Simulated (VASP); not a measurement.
# ZrTi (P4/mmm) in VASP: a series of runs, part 4 of 7

VASP 6.6.1.

**48. Equation of state, LDA, 20.94 Å³/atom**

Contents of INCAR:

```
  PREC = Low
  ENCUT = 400
  EDIFF = 1E-6
  ISMEAR = 0
  SIGMA = 0.2
  LREAL = False
  LASPH = True
  NELM = 100
  ALGO = Normal
  ISIF = 2
  LWAVE = False
  LCHARG = False
  ADDGRID = False
```

Contents of KPOINTS:

```
Automatic mesh
0
Gamma
  6 6 5
```

Contents of POSCAR:

```
ZrTi
1.0
    3.1427482416      0.0000000000      0.0000000000
    0.0000000000      3.1427482416      0.0000000000
    0.0000000000      0.0000000000      4.2393297329
Zr Ti
1 1
Direct
    0.5000000000      0.5000000000      0.5000000000
    0.0000000000      0.0000000000      0.0000000000
```

Potentials or basis: VASP PAW LDA potentials, release 64 (Zr_sv, Ti).

Started as:

```
> cat potpaw_LDA.64/Zr_sv/POTCAR potpaw_LDA.64/Ti/POTCAR > POTCAR
> mpirun -np 1 vasp_std > vasp.out
```

It took 5.6 s on 1 thread of AMD EPYC 7R13 (Zen 3), shared host; peak memory 0.08 GiB.

The run converged, but some of its settings lie outside the range that counts as converged, so its numbers aren't taken as properties of the crystal.

Results:

| Property | Result |
| --- | --- |
| Free energy | -17.5391 eV |
| Pressure | -10.4 GPa |
| Band gap on the k mesh | none (metal or under the smearing width) |

**49. Equation of state, LDA, 19.72 Å³/atom**

INCAR: that of step 48 with these lines changed.

```diff
@@ -1,2 +1,2 @@
-  PREC = Low
+  PREC = Normal
   ENCUT = 400
```

KPOINTS is that of step 48.

Contents of POSCAR:

```
ZrTi
1.0
    3.0804991639      0.0000000000      0.0000000000
    0.0000000000      3.0804991639      0.0000000000
    0.0000000000      0.0000000000      4.1553604341
Zr Ti
1 1
Direct
    0.5000000000      0.5000000000      0.5000000000
    0.0000000000      0.0000000000      0.0000000000
```

Started as:

```
> cat potpaw_LDA.64/Zr_sv/POTCAR potpaw_LDA.64/Ti/POTCAR > POTCAR
> mpirun -np 1 vasp_std > vasp.out
```

Run time: 5.3 s. Hardware: 1 thread of AMD EPYC 7R13 (Zen 3), shared host; peak memory 0.09 GiB.

These settings aren't checked as converged: the numbers below hold their error.

Results:

| Item | Value |
| --- | --- |
| Free energy | -17.6601 eV |
| Pressure | -5.6 GPa |
| Band gap on the k mesh | none (metal or under the smearing width) |

**50. Equation of state, LDA, 20.94 Å³/atom**

INCAR is that of step 49.

KPOINTS is that of step 49.

Contents of POSCAR:

```
ZrTi
1.0
    3.1427482416      0.0000000000      0.0000000000
    0.0000000000      3.1427482416      0.0000000000
    0.0000000000      0.0000000000      4.2393297329
Zr Ti
1 1
Direct
    0.5000000000      0.5000000000      0.5000000000
    0.0000000000      0.0000000000      0.0000000000
```

Started as:

```
> cat potpaw_LDA.64/Zr_sv/POTCAR potpaw_LDA.64/Ti/POTCAR > POTCAR
> mpirun -np 1 vasp_std > vasp.out
```

It took 6.4 s on 1 thread of AMD EPYC 7R13 (Zen 3), shared host; peak memory 0.09 GiB.

These settings aren't checked as converged: the numbers below hold their error.

What came out:

```yaml
Free_energy: -17.5389 eV
Pressure: -10.4 GPa
Band_gap_on_the_k_mesh: none (metal or under the smearing width)
```

**51. Equation of state, LDA, 19.72 Å³/atom**

INCAR: that of step 50 with these lines changed.

```diff
@@ -1,2 +1,2 @@
-  PREC = Normal
+  PREC = Accurate
   ENCUT = 400
@@ -5,3 +5,3 @@
   SIGMA = 0.2
-  LREAL = False
+  LREAL = Auto
   LASPH = True
```

KPOINTS is that of step 50.

Contents of POSCAR:

```
ZrTi
1.0
    3.0804991639      0.0000000000      0.0000000000
    0.0000000000      3.0804991639      0.0000000000
    0.0000000000      0.0000000000      4.1553604341
Zr Ti
1 1
Direct
    0.5000000000      0.5000000000      0.5000000000
    0.0000000000      0.0000000000      0.0000000000
```

Potentials or basis: VASP PAW LDA potentials, release 64 (Zr_sv, Ti).

Started as:

```
> cat potpaw_LDA.64/Zr_sv/POTCAR potpaw_LDA.64/Ti/POTCAR > POTCAR
> mpirun -np 1 vasp_std > vasp.out
```

Wall time 16 s (1 thread of AMD EPYC 7R13 (Zen 3), shared host); peak memory 0.1 GiB.

These settings aren't checked as converged: the numbers below hold their error.

Results:

| Item | Value |
| --- | --- |
| Free energy | -17.6599 eV |
| Pressure | -5.6 GPa |
| Band gap on the k mesh | none (metal or under the smearing width) |

**52. Equation of state, LDA, 20.94 Å³/atom**

INCAR is that of step 51.

KPOINTS is that of step 51.

Contents of POSCAR:

```
ZrTi
1.0
    3.1427482416      0.0000000000      0.0000000000
    0.0000000000      3.1427482416      0.0000000000
    0.0000000000      0.0000000000      4.2393297329
Zr Ti
1 1
Direct
    0.5000000000      0.5000000000      0.5000000000
    0.0000000000      0.0000000000      0.0000000000
```

Started as:

```
> cat potpaw_LDA.64/Zr_sv/POTCAR potpaw_LDA.64/Ti/POTCAR > POTCAR
> mpirun -np 1 vasp_std > vasp.out
```

Wall time 20 s (1 thread of AMD EPYC 7R13 (Zen 3), shared host); peak memory 0.11 GiB.

These settings aren't checked as converged: the numbers below hold their error.

What came out:

```
Free energy            : -17.5386 eV
Pressure               : -10.4 GPa
Band gap on the k mesh : none (metal or under the smearing width)
```

**53. Equation of state, LDA, 19.72 Å³/atom**

INCAR: that of step 52 with these lines changed.

```diff
@@ -2,6 +2,6 @@
   ENCUT = 400
-  EDIFF = 1E-6
+  EDIFF = 0.01
   ISMEAR = 0
   SIGMA = 0.2
-  LREAL = Auto
+  LREAL = False
   LASPH = True
```

KPOINTS is that of step 52.

Contents of POSCAR:

```
ZrTi
1.0
    3.0804991639      0.0000000000      0.0000000000
    0.0000000000      3.0804991639      0.0000000000
    0.0000000000      0.0000000000      4.1553604341
Zr Ti
1 1
Direct
    0.5000000000      0.5000000000      0.5000000000
    0.0000000000      0.0000000000      0.0000000000
```

Started as:

```
> cat potpaw_LDA.64/Zr_sv/POTCAR potpaw_LDA.64/Ti/POTCAR > POTCAR
> mpirun -np 1 vasp_std > vasp.out
```

It took 6.1 s on 1 thread of AMD EPYC 7R13 (Zen 3), shared host; peak memory 0.1 GiB.

These settings aren't checked as converged: the numbers below hold their error.

Results:

```yaml
Free_energy: -17.6601 eV
Pressure: -6.2 GPa
Band_gap_on_the_k_mesh: none (metal or under the smearing width)
```

**54. Equation of state, LDA, 20.94 Å³/atom**

INCAR is that of step 53.

KPOINTS is that of step 53.

Contents of POSCAR:

```
ZrTi
1.0
    3.1427482416      0.0000000000      0.0000000000
    0.0000000000      3.1427482416      0.0000000000
    0.0000000000      0.0000000000      4.2393297329
Zr Ti
1 1
Direct
    0.5000000000      0.5000000000      0.5000000000
    0.0000000000      0.0000000000      0.0000000000
```

Potentials or basis: VASP PAW LDA potentials, release 64 (Zr_sv, Ti).

Started as:

```
> cat potpaw_LDA.64/Zr_sv/POTCAR potpaw_LDA.64/Ti/POTCAR > POTCAR
> mpirun -np 1 vasp_std > vasp.out
```

Run time: 7.2 s. Hardware: 1 thread of AMD EPYC 7R13 (Zen 3), shared host; peak memory 0.11 GiB.

These settings aren't checked as converged: the numbers below hold their error.

What came out:

```
Free energy            : -17.5392 eV
Pressure               : -11.2 GPa
Band gap on the k mesh : none (metal or under the smearing width)
```

**55. Equation of state, LDA, 19.72 Å³/atom**

INCAR: that of step 54 with these lines changed.

```diff
@@ -2,3 +2,3 @@
   ENCUT = 400
-  EDIFF = 0.01
+  EDIFF = 0.001
   ISMEAR = 0
```

KPOINTS is that of step 54.

Contents of POSCAR:

```
ZrTi
1.0
    3.0804991639      0.0000000000      0.0000000000
    0.0000000000      3.0804991639      0.0000000000
    0.0000000000      0.0000000000      4.1553604341
Zr Ti
1 1
Direct
    0.5000000000      0.5000000000      0.5000000000
    0.0000000000      0.0000000000      0.0000000000
```

Started as:

```
> cat potpaw_LDA.64/Zr_sv/POTCAR potpaw_LDA.64/Ti/POTCAR > POTCAR
> mpirun -np 1 vasp_std > vasp.out
```

Run time: 6.4 s. Hardware: 1 thread of AMD EPYC 7R13 (Zen 3), shared host; peak memory 0.1 GiB.

The run converged, but some of its settings lie outside the range that counts as converged, so its numbers aren't taken as properties of the crystal.

Results:

```yaml
Free_energy: -17.6601 eV
Pressure: -5.6 GPa
Band_gap_on_the_k_mesh: none (metal or under the smearing width)
```

**56. Equation of state, LDA, 20.94 Å³/atom**

INCAR is that of step 55.

KPOINTS is that of step 55.

Contents of POSCAR:

```
ZrTi
1.0
    3.1427482416      0.0000000000      0.0000000000
    0.0000000000      3.1427482416      0.0000000000
    0.0000000000      0.0000000000      4.2393297329
Zr Ti
1 1
Direct
    0.5000000000      0.5000000000      0.5000000000
    0.0000000000      0.0000000000      0.0000000000
```

Started as:

```
> cat potpaw_LDA.64/Zr_sv/POTCAR potpaw_LDA.64/Ti/POTCAR > POTCAR
> mpirun -np 1 vasp_std > vasp.out
```

Wall time 8.6 s (1 thread of AMD EPYC 7R13 (Zen 3), shared host); peak memory 0.1 GiB.

The run converged, but some of its settings lie outside the range that counts as converged, so its numbers aren't taken as properties of the crystal.

What came out:

```yaml
Free_energy: -17.5389 eV
Pressure: -10.5 GPa
Band_gap_on_the_k_mesh: none (metal or under the smearing width)
```

**57. Equation of state, LDA, 19.72 Å³/atom**

INCAR: that of step 56 with these lines changed.

```diff
@@ -2,3 +2,3 @@
   ENCUT = 400
-  EDIFF = 0.001
+  EDIFF = 1E-4
   ISMEAR = 0
```

KPOINTS is that of step 56.

Contents of POSCAR:

```
ZrTi
1.0
    3.0804991639      0.0000000000      0.0000000000
    0.0000000000      3.0804991639      0.0000000000
    0.0000000000      0.0000000000      4.1553604341
Zr Ti
1 1
Direct
    0.5000000000      0.5000000000      0.5000000000
    0.0000000000      0.0000000000      0.0000000000
```

Potentials or basis: VASP PAW LDA potentials, release 64 (Zr_sv, Ti).

Started as:

```
> cat potpaw_LDA.64/Zr_sv/POTCAR potpaw_LDA.64/Ti/POTCAR > POTCAR
> mpirun -np 1 vasp_std > vasp.out
```

Wall time 7 s (1 thread of AMD EPYC 7R13 (Zen 3), shared host); peak memory 0.1 GiB.

These settings aren't checked as converged: the numbers below hold their error.

What came out:

```
Free energy            : -17.6601 eV
Pressure               : -5.6 GPa
Band gap on the k mesh : none (metal or under the smearing width)
```

**58. Equation of state, LDA, 20.94 Å³/atom**

INCAR is that of step 57.

KPOINTS is that of step 57.

Contents of POSCAR:

```
ZrTi
1.0
    3.1427482416      0.0000000000      0.0000000000
    0.0000000000      3.1427482416      0.0000000000
    0.0000000000      0.0000000000      4.2393297329
Zr Ti
1 1
Direct
    0.5000000000      0.5000000000      0.5000000000
    0.0000000000      0.0000000000      0.0000000000
```

Started as:

```
> cat potpaw_LDA.64/Zr_sv/POTCAR potpaw_LDA.64/Ti/POTCAR > POTCAR
> mpirun -np 1 vasp_std > vasp.out
```

Wall time 8.1 s (1 thread of AMD EPYC 7R13 (Zen 3), shared host); peak memory 0.11 GiB.

The run converged, but some of its settings lie outside the range that counts as converged, so its numbers aren't taken as properties of the crystal.

What came out:

```
Free energy            : -17.5389 eV
Pressure               : -10.5 GPa
Band gap on the k mesh : none (metal or under the smearing width)
```

**59. Equation of state, LDA, 19.72 Å³/atom**

INCAR: that of step 58 with these lines changed.

```diff
@@ -2,3 +2,3 @@
   ENCUT = 400
-  EDIFF = 1E-4
+  EDIFF = 1E-5
   ISMEAR = 0
```

KPOINTS is that of step 58.

Contents of POSCAR:

```
ZrTi
1.0
    3.0804991639      0.0000000000      0.0000000000
    0.0000000000      3.0804991639      0.0000000000
    0.0000000000      0.0000000000      4.1553604341
Zr Ti
1 1
Direct
    0.5000000000      0.5000000000      0.5000000000
    0.0000000000      0.0000000000      0.0000000000
```

Started as:

```
> cat potpaw_LDA.64/Zr_sv/POTCAR potpaw_LDA.64/Ti/POTCAR > POTCAR
> mpirun -np 1 vasp_std > vasp.out
```

Run time: 8.3 s. Hardware: 1 thread of AMD EPYC 7R13 (Zen 3), shared host; peak memory 0.09 GiB.

These settings aren't checked as converged: the numbers below hold their error.

Results:

```
Free energy            : -17.6601 eV
Pressure               : -5.6 GPa
Band gap on the k mesh : none (metal or under the smearing width)
```

**60. Equation of state, LDA, 20.94 Å³/atom**

INCAR is that of step 59.

KPOINTS is that of step 59.

Contents of POSCAR:

```
ZrTi
1.0
    3.1427482416      0.0000000000      0.0000000000
    0.0000000000      3.1427482416      0.0000000000
    0.0000000000      0.0000000000      4.2393297329
Zr Ti
1 1
Direct
    0.5000000000      0.5000000000      0.5000000000
    0.0000000000      0.0000000000      0.0000000000
```

Potentials or basis: VASP PAW LDA potentials, release 64 (Zr_sv, Ti).

Started as:

```
> cat potpaw_LDA.64/Zr_sv/POTCAR potpaw_LDA.64/Ti/POTCAR > POTCAR
> mpirun -np 1 vasp_std > vasp.out
```

It took 12 s on 1 thread of AMD EPYC 7R13 (Zen 3), shared host; peak memory 0.1 GiB.

These settings aren't checked as converged: the numbers below hold their error.

Results:

| Property | Result |
| --- | --- |
| Free energy | -17.5389 eV |
| Pressure | -10.4 GPa |
| Band gap on the k mesh | none (metal or under the smearing width) |

**61. Equation of state, LDA, 19.72 Å³/atom**

INCAR: that of step 60 with these lines changed.

```diff
@@ -2,3 +2,3 @@
   ENCUT = 400
-  EDIFF = 1E-5
+  EDIFF = 1E-6
   ISMEAR = 0
@@ -12,2 +12,2 @@
   LCHARG = False
-  ADDGRID = False
+  ADDGRID = True
```

KPOINTS is that of step 60.

Contents of POSCAR:

```
ZrTi
1.0
    3.0804991639      0.0000000000      0.0000000000
    0.0000000000      3.0804991639      0.0000000000
    0.0000000000      0.0000000000      4.1553604341
Zr Ti
1 1
Direct
    0.5000000000      0.5000000000      0.5000000000
    0.0000000000      0.0000000000      0.0000000000
```

Started as:

```
> cat potpaw_LDA.64/Zr_sv/POTCAR potpaw_LDA.64/Ti/POTCAR > POTCAR
> mpirun -np 1 vasp_std > vasp.out
```

Wall time 12 s (1 thread of AMD EPYC 7R13 (Zen 3), shared host); peak memory 0.15 GiB.

The run converged, but some of its settings lie outside the range that counts as converged, so its numbers aren't taken as properties of the crystal.

What came out:

| Item | Value |
| --- | --- |
| Free energy | -17.6601 eV |
| Pressure | -5.6 GPa |
| Band gap on the k mesh | none (metal or under the smearing width) |

**62. Equation of state, LDA, 20.94 Å³/atom**

INCAR is that of step 61.

KPOINTS is that of step 61.

Contents of POSCAR:

```
ZrTi
1.0
    3.1427482416      0.0000000000      0.0000000000
    0.0000000000      3.1427482416      0.0000000000
    0.0000000000      0.0000000000      4.2393297329
Zr Ti
1 1
Direct
    0.5000000000      0.5000000000      0.5000000000
    0.0000000000      0.0000000000      0.0000000000
```

Started as:

```
> cat potpaw_LDA.64/Zr_sv/POTCAR potpaw_LDA.64/Ti/POTCAR > POTCAR
> mpirun -np 1 vasp_std > vasp.out
```

It took 15 s on 1 thread of AMD EPYC 7R13 (Zen 3), shared host; peak memory 0.17 GiB.

These settings aren't checked as converged: the numbers below hold their error.

Results:

```yaml
Free_energy: -17.5389 eV
Pressure: -10.4 GPa
Band_gap_on_the_k_mesh: none (metal or under the smearing width)
```

**63. Equation of state, LDA, 19.72 Å³/atom**

INCAR: that of step 62 with these lines changed.

```diff
@@ -6,3 +6,3 @@
   LREAL = False
-  LASPH = True
+  LASPH = False
   NELM = 100
@@ -12,2 +12,2 @@
   LCHARG = False
-  ADDGRID = True
+  ADDGRID = False
```

KPOINTS is that of step 62.

Contents of POSCAR:

```
ZrTi
1.0
    3.0804991639      0.0000000000      0.0000000000
    0.0000000000      3.0804991639      0.0000000000
    0.0000000000      0.0000000000      4.1553604341
Zr Ti
1 1
Direct
    0.5000000000      0.5000000000      0.5000000000
    0.0000000000      0.0000000000      0.0000000000
```

Potentials or basis: VASP PAW LDA potentials, release 64 (Zr_sv, Ti).

Started as:

```
> cat potpaw_LDA.64/Zr_sv/POTCAR potpaw_LDA.64/Ti/POTCAR > POTCAR
> mpirun -np 1 vasp_std > vasp.out
```

Wall time 7.7 s (1 thread of AMD EPYC 7R13 (Zen 3), shared host); peak memory 0.1 GiB.

The run converged, but some of its settings lie outside the range that counts as converged, so its numbers aren't taken as properties of the crystal.

What came out:

```yaml
Free_energy: -17.6601 eV
Pressure: -5.6 GPa
Band_gap_on_the_k_mesh: none (metal or under the smearing width)
```

**64. Equation of state, LDA, 20.94 Å³/atom**

INCAR is that of step 63.

KPOINTS is that of step 63.

Contents of POSCAR:

```
ZrTi
1.0
    3.1427482416      0.0000000000      0.0000000000
    0.0000000000      3.1427482416      0.0000000000
    0.0000000000      0.0000000000      4.2393297329
Zr Ti
1 1
Direct
    0.5000000000      0.5000000000      0.5000000000
    0.0000000000      0.0000000000      0.0000000000
```

Started as:

```
> cat potpaw_LDA.64/Zr_sv/POTCAR potpaw_LDA.64/Ti/POTCAR > POTCAR
> mpirun -np 1 vasp_std > vasp.out
```

It took 12 s on 1 thread of AMD EPYC 7R13 (Zen 3), shared host; peak memory 0.11 GiB.

These settings aren't checked as converged: the numbers below hold their error.

What came out:

* Free energy: -17.5389 eV
* Pressure: -10.4 GPa
* Band gap on the k mesh: none (metal or under the smearing width)

**65. Equation of state, LDA, 19.72 Å³/atom**

Contents of INCAR:

```
  PREC = Normal
  ENCUT = 400
  EDIFF = 1E-4
  ISMEAR = 0
  SIGMA = 0.2
  LREAL = Auto
  LASPH = True
  NELM = 100
  ALGO = Normal
  ISIF = 2
  LWAVE = False
  LCHARG = False
  ADDGRID = False
```

KPOINTS is that of step 64.

Contents of POSCAR:

```
ZrTi
1.0
    3.0804991639      0.0000000000      0.0000000000
    0.0000000000      3.0804991639      0.0000000000
    0.0000000000      0.0000000000      4.1553604341
Zr Ti
1 1
Direct
    0.5000000000      0.5000000000      0.5000000000
    0.0000000000      0.0000000000      0.0000000000
```

Started as:

```
> cat potpaw_LDA.64/Zr_sv/POTCAR potpaw_LDA.64/Ti/POTCAR > POTCAR
> mpirun -np 1 vasp_std > vasp.out
```

It took 6 s on 1 thread of AMD EPYC 7R13 (Zen 3), shared host; peak memory 0.08 GiB.

The run converged, but some of its settings lie outside the range that counts as converged, so its numbers aren't taken as properties of the crystal.

Results:

* Free energy: -17.6606 eV
* Pressure: -5.7 GPa
* Band gap on the k mesh: none (metal or under the smearing width)

**66. Equation of state, LDA, 20.94 Å³/atom**

INCAR is that of step 65.

KPOINTS is that of step 65.

Contents of POSCAR:

```
ZrTi
1.0
    3.1427482416      0.0000000000      0.0000000000
    0.0000000000      3.1427482416      0.0000000000
    0.0000000000      0.0000000000      4.2393297329
Zr Ti
1 1
Direct
    0.5000000000      0.5000000000      0.5000000000
    0.0000000000      0.0000000000      0.0000000000
```

Potentials or basis: VASP PAW LDA potentials, release 64 (Zr_sv, Ti).

Started as:

```
> cat potpaw_LDA.64/Zr_sv/POTCAR potpaw_LDA.64/Ti/POTCAR > POTCAR
> mpirun -np 1 vasp_std > vasp.out
```

Run time: 6.8 s. Hardware: 1 thread of AMD EPYC 7R13 (Zen 3), shared host; peak memory 0.09 GiB.

These settings aren't checked as converged: the numbers below hold their error.

Results:

| Property | Result |
| --- | --- |
| Free energy | -17.5397 eV |
| Pressure | -10.5 GPa |
| Band gap on the k mesh | none (metal or under the smearing width) |

[end of part 4 of 7]
